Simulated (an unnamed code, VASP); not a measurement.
## Cross-check of ZrS2 between VASP and the unnamed code

Aim: how closely do two programs agree when they are given the same cell, functional and k mesh?

Main program and level: unnamed code; plane waves, with VASP 6.6.1 beside it; G0W0 gap at PBE.

## (1) The starting structure

The structure is trigonal, space group P-3m1 (No. 164). The conventional cell has a = 3.594 Å, b = 3.594 Å, c = 5.850 Å, α = 90.00°, β = 90.00°, γ = 120.00°. Nearest to Zr lie 6 S at 2.54 Å. Nearest to S lie 3 Zr at 2.54 Å. Farther neighbours and most contacts between anions are not listed.

## (2) the unnamed code: G0W0 gap, PBE

The unnamed code runs on its default PAW (the set named soft_2) files.

Quasiparticle shifts depend on high empty states and on the cores, so they are the hardest test of two PAW sets.

input.yaml

```yaml
crystal:
  lattice:
    - [3.5936990502, 0.0, 0.0]
    - [-1.7968495251, 3.112234671, 0.0]
    - [0.0, 0.0, 5.85]
  atoms:
    - { symbol: Zr, position: [0.0, 0.0, 0.0] }
    - { symbol: S, position: [0.6666666667, 0.3333333333, 0.7494213468] }
    - { symbol: S, position: [0.3333333333, 0.6666666667, 0.2505786532] }
hamiltonian:
  xc: pbe
  pseudopotentials: { kind: paw }
kpoints:
  mp_grid: { grid: [6, 6, 4] }
scf:
  occupations: { method: fixed }
gw:
  n_empty_bands: 268
  ecut_chi: 150.0
  qp_bands: [v2, c2]
  qp_kpoints: band_edges
  screening: { model: contour_deformation }
```

Run with:

```sh
> dft run input.yaml --threads 4 --pin off --max-ram 9216MiB --backend cpu --events-out ev --progress --plain --runs-dir out
```

Numbers of over 12 decimals in the logs are rounded to 6 here.

The log of the run:

```text
Engine: dft, aarch64-unknown-linux-gnu
Pseudopotentials: kind: paw
Pseudopotential: Zr, paw, valence charge 12, recommended cutoff 420 eV (normal), Zr.paw
Pseudopotential: S, paw, valence charge 6, recommended cutoff 420 eV (normal), S.paw
Functional definition: PBE
  parameter kappa = 0.804
  parameter beta = 0.066725
  exchange = pbe_x(kappa = kappa, mu = beta*pi^2/3)
  correlation = pbe_c(beta = beta)
Crystal: 3 atoms, lattice volume = 65.429 Å³
Basis set: ecut = 420 eV, 1279 PW (Γ)
Bands: 16, of which v1, the nominal top of the filled ones, is band 12 counted from 1 (11 counted from 0)
Symmetry: 12 space group operations
Space group: P-3m1 (ITA 164), of the structure as read, at distance tolerance 4.0e-5 Å
k-points: 24 of 144
Non-local potential: Zr, projectors of the file, l = 0: 3, l = 1: 2, l = 2: 2, l = 3: 2
Non-local potential: S, projectors of the file, l = 0: 2, l = 1: 2, l = 2: 2
PAW form: soft (Blöchl's): semilocal exchange-correlation on the pseudo side does not see the compensation charge
PAW one-centre angular grid: Zr, 590 points (default); XC on 64 Gauss nodes
PAW one-centre angular grid: S, 110 points (default); XC on 64 Gauss nodes
Initial density: superposition of atomic densities (neutral atoms: chi_scale 0, normalization atom), corrected by the library's trained network
Initial wavefunctions: pseudopotential atomic-orbital guess
Functional: x = pbe(κ = 0.804, μ = 0.219515), c = pbe(β = 0.066725)
SCF iter   1: F=—  HF=-5992.553732 eV  |F-HF|=—  |Δ(HF+E_count)|=         —  Δρ=1.32e-3  dr2=1.52e-3  ethr=1.77e-3  ⟨swp⟩=4.8  Hψ=1889  notcnv=0  defer=32
preconditioner: auto → Resta (q_TF=auto, 2.308 Å⁻¹)  ε∞=6.3  [insulator: Δε(μ)=0.761 eV  Ē_g=7.968 eV  n_scr=22 (ndim 8)  ℏωp=18.4 eV  f_vac=0.013  ε∞_Penn≈6.3]
SCF iter   2: F=—  HF=-5992.552787 eV  |F-HF|=—  |Δ(HF+E_count)|=   9.45e-4  Δρ=6.85e-4  dr2=3.96e-4  ethr=6.31e-6  ⟨swp⟩=2.1  Hψ=893  notcnv=0  defer=45
SCF iter   3: F=—  HF=-5992.552974 eV  |F-HF|=—  |Δ(HF+E_count)|=   1.87e-4  Δρ=1.46e-4  dr2=2.04e-5  ethr=1.65e-6  ⟨swp⟩=2.0  Hψ=571  notcnv=0  defer=45
SCF iter   4: F=—  HF=-5992.552979 eV  |F-HF|=—  |Δ(HF+E_count)|=   4.46e-6  Δρ=7.93e-5  dr2=1.14e-5  ethr=8.51e-8  ⟨swp⟩=2.2  Hψ=557  notcnv=0
SCF iter   5: F=—  HF=-5992.552978 eV  |F-HF|=—  |Δ(HF+E_count)|=   3.15e-7  Δρ=4.30e-5  dr2=3.47e-6  ethr=4.77e-8  ⟨swp⟩=1.0  Hψ=384  notcnv=0
SCF iter   6: F=—  HF=-5992.552978 eV  |F-HF|=—  |Δ(HF+E_count)|=   3.83e-7  Δρ=1.54e-5  dr2=4.08e-7  ethr=1.45e-8  ⟨swp⟩=2.1  Hψ=460  notcnv=0
SCF iter   7: F=-5992.552978 eV  HF=-5992.552978 eV  |F-HF|=2.36e-9  |Δ(HF+E_count)|=   3.93e-8  Δρ=1.13e-6  dr2=1.43e-9  ethr=4.17e-10  ⟨swp⟩=5.0  Hψ=1263  notcnv=0
SCF 1 converged in 7 iterations: F = -5992.552978 eV  dr2 = 1.43e-9
  greatest PAW one-centre occupation: 0.995 electrons in one spin orbital (limit 2), on the Zr atom at site 0 (counted from 0), in its partial waves of l = 0
NSCF: frozen V_eff on 24 k-points
G₀W₀ screening: q 1/24
G₀W₀ screening: q 2/24 (q-point 16)
G₀W₀ screening: q 3/24 (q-point 18)
G₀W₀ screening: q 4/24 (q-point 19)
G₀W₀ screening: q 5/24 (q-point 20)
G₀W₀ screening: q 6/24 (q-point 21)
G₀W₀ screening: q 7/24 (q-point 4)
G₀W₀ screening: q 8/24 (q-point 5)
G₀W₀ screening: q 9/24 (q-point 6)
G₀W₀ screening: q 10/24 (q-point 7)
G₀W₀ screening: q 11/24 (q-point 8)
G₀W₀ screening: q 12/24 (q-point 9)
G₀W₀ screening: q 13/24 (q-point 10)
G₀W₀ screening: q 14/24 (q-point 11)
G₀W₀ screening: q 15/24 (q-point 13)
G₀W₀ screening: q 16/24 (q-point 15)
G₀W₀ screening: q 17/24
G₀W₀ screening: q 18/24 (q-point 23)
G₀W₀ screening: q 19/24 (q-point 12)
G₀W₀ screening: q 20/24 (q-point 14)
G₀W₀ screening: q 21/24 (q-point 2)
G₀W₀ screening: q 22/24
G₀W₀ screening: q 23/24 (q-point 24)
G₀W₀ screening: q 24/24 (q-point 3)
G₀W₀ self-energy: k 1/15
G₀W₀ self-energy: k 2/15
G₀W₀ self-energy: k 3/15
G₀W₀ self-energy: k 4/15
G₀W₀ self-energy: k 5/15
G₀W₀ self-energy: k 6/15
G₀W₀ self-energy: k 7/15
G₀W₀ self-energy: k 8/15
G₀W₀ self-energy: k 9/15
G₀W₀ self-energy: k 10/15
G₀W₀ self-energy: k 11/15
G₀W₀ self-energy: k 12/15
G₀W₀ self-energy: k 13/15
G₀W₀ self-energy: k 14/15
G₀W₀ self-energy: k 15/15
SCF converged after 7 iterations
Free energy (F): -5992.552978 eV
Harris-Foulkes:  -5992.552978 eV  (|F-HF|=2.36e-9)
Internal energy: -5992.552978 eV  (E = F + TS)
E sigma→0 (E₀):  -5992.552978 eV
Fermi energy:    7.599408 eV
--- Per-component energies (eV) ---
  E_band       = -152.957276
  E_kinetic    = 549.113233
  E_local      = -1269.050653  (includes V_loc(G=0)·N_el)
  E_nonlocal   = 134.745940
  E_hartree    = 444.851613
  E_xc         = -357.740636
  E_vxc        = -368.145685  (∫ρ·V_xc dr)
  E_paw        = -4153.951004  (= ΣΔE_a)
  E_vpaw       = -89.322674  (= ΣTr[D̂ρ^β])
  E_aug_tail   = 0.000026  (compensation charges beyond the density's cutoff)
  E_ewald      = -1340.521497
  E_smearing   = -0.000000  (= −TS)
  E_closure    = 0.000000  (closes the sum)
  Σ components = -5992.552978   (vs F -5992.552978, Δ=0.00e0)
--- Band table (eV; the first three rows and the last of 24) ---
  k-point 0: bands = [... 8 lower, 4.8104, 7.5655, 7.5655, 7.5994, 9.2011, 9.2011, 9.8282, 12.5261]
  k-point 1: bands = [... 8 lower, 4.8324, 6.6674, 7.4851, 7.4851, 9.1814, 9.1814, 10.1629, 12.7356]
  k-point 2: bands = [... 8 lower, 4.8552, 5.6158, 7.4069, 7.4069, 9.1613, 9.1613, 10.3279, 12.9615]
  k-point 23: bands = [... 8 lower, 4.4599, 5.4639, 5.6804, 5.6804, 10.0775, 10.4738, 10.4738, 13.4123]
--- G₀W₀: contour deformation, 7 samples at zero and on the imaginary axis and 1 off it, 144 q-points, 268 empty bands' worth ---
  eigenvalues of the whole cell's RPA ε∞ on this k-mesh (on a slab, of 1 + 4πα/V) = 5.9114, 14.1543, 14.1543; static W/v taken at q = 0 is 0.082383
  bands read: the sum over 280 bands ends inside a degenerate multiplet in 1 slot, whose members it reads at an even weight; the widest, k=23: bands 280 to 281 (counted from 1) at 1/2 each
  gw.qp_kpoints: band_edges: 15 of 24 stored k-points solved, in 1 pass; an edge of the gap read off the rows below is read off those points alone
    valence top: of the k-points left out ik 14 came nearest to being solved in a further pass, in band 12 (counted from 1, as in the quasiparticle table): it holds the edge there only if its correction is more favourable than any solved in that band by at least 0.524 eV; those differ by 0.137 eV
    conduction bottom: of the k-points left out ik 5 came nearest to being solved in a further pass, in band 13 (counted from 1, as in the quasiparticle table): it holds the edge there only if its correction is more favourable than any solved in that band by at least 0.764 eV; those differ by 0.166 eV
    ik  band        ε_KS         Σx   Σc(E_QP)       V_xc       Z   E_QP_lin       E_QP  E_QP is
     0    11      7.5655   -18.2173     1.6300   -16.0680  0.7363     7.0402     7.0463  root
     0    12      7.5994   -17.9625     1.6910   -15.7499  0.7315     7.0714     7.0778  root
     0    13      9.2011   -10.5337    -5.0756   -16.0669  0.7367     9.6645     9.6586  root
     0    14      9.2011   -10.5337    -5.0756   -16.0669  0.7367     9.6645     9.6586  root
     1    11      7.4851   -18.1693     1.6670   -15.9795  0.7353     6.9559     6.9622  root
     1    12      7.4851   -18.1693     1.6670   -15.9795  0.7353     6.9559     6.9622  root
     1    13      9.1814   -10.4948    -5.0630   -16.0120  0.7373     9.6414     9.6356  root
     1    14      9.1814   -10.4948    -5.0630   -16.0120  0.7373     9.6414     9.6356  root
     2    11      7.4069   -18.1304     1.7067   -15.8965  0.7342     6.8731     6.8797  root
     2    12      7.4069   -18.1304     1.7067   -15.8965  0.7342     6.8731     6.8797  root
     2    13      9.1613   -10.4551    -5.0500   -15.9562  0.7378     9.6180     9.6124  root
     2    14      9.1613   -10.4551    -5.0500   -15.9562  0.7378     9.6180     9.6124  root
     3    11      6.9244   -17.7134     1.5837   -15.6464  0.7309     6.4350     6.4410  root
     3    12      7.5032   -18.0767     1.7617   -15.8028  0.7288     6.9848     6.9911  root
     3    13      9.1753   -10.4034    -4.7836   -15.5690  0.7365     9.5613     9.5573  root
     3    14      9.9480   -10.9124    -5.2095   -16.5337  0.7196    10.3655    10.3598  root
     4    11      6.9844   -17.7109     1.5299   -15.7032  0.7321     6.5009     6.5067  root
     4    12      7.1629   -17.8422     1.8181   -15.5078  0.7267     6.6394     6.6467  root
     4    13      9.1396   -10.3538    -4.7950   -15.5332  0.7377     9.5279     9.5240  root
     4    14      9.9529   -10.9663    -5.1652   -16.5356  0.7198    10.3625    10.3570  root
     7    11      6.4284   -17.9606     2.0511   -15.3605  0.7224     5.8697     5.8795  root
     7    12      6.4578   -17.5641     2.0923   -14.9573  0.7121     5.9337     5.9434  root
     7    13      8.7718   -10.3559    -4.3955   -15.0677  0.7405     9.0904     9.0881  root
     7    14     10.7161   -10.8527    -5.8983   -17.2252  0.7028    11.1989    11.1903  root
[...]
20    11      5.5299   -18.2069     2.5431   -15.1551  0.6956     5.0123     5.0213  root
    20    12      6.1314   -17.9353     2.3975   -14.9788  0.7091     5.5603     5.5724  root
    20    13      9.4415   -10.7441    -4.6145   -15.6779  0.7300     9.7637     9.7608  root
    20    14     10.4922   -10.4159    -5.5655   -16.4083  0.7136    10.9258    10.9191  root
    23    11      5.6804   -18.4224     2.4409   -15.5325  0.6930     5.2254     5.2315  root
    23    12      5.6804   -18.4224     2.4409   -15.5325  0.6930     5.2254     5.2315  root
    23    13     10.0775   -10.2144    -5.6518   -16.3184  0.7212    10.5371    10.5296  root
    23    14     10.4738   -10.2248    -5.4921   -16.1160  0.7126    10.8789    10.8728  root
```

Elapsed: 3.3 min, on 4 threads of Arm Neoverse V1, shared host; peak memory 0.84 GiB; 13 min of CPU time.

Reading the cycles: dr2 is the Hartree energy of the density residual (eV), the measure of convergence; HF is the Harris–Foulkes estimate of the energy, which meets the free energy F at convergence.

(Part 1 of 2 ends here.)

[Lines on the potential files, build, host, timing and source positions are cut from VASP's logs without a mark.]

[Logs are printed without paths, hosts, clocks, repeated set-up lines and the standing remarks that a program may print on its own settings, such as how far it seeks lower states.]

[Hosts, paths, dates, database ids (printed as entryN), source tags and the programs' standing remarks are cut or masked in the printed files.]
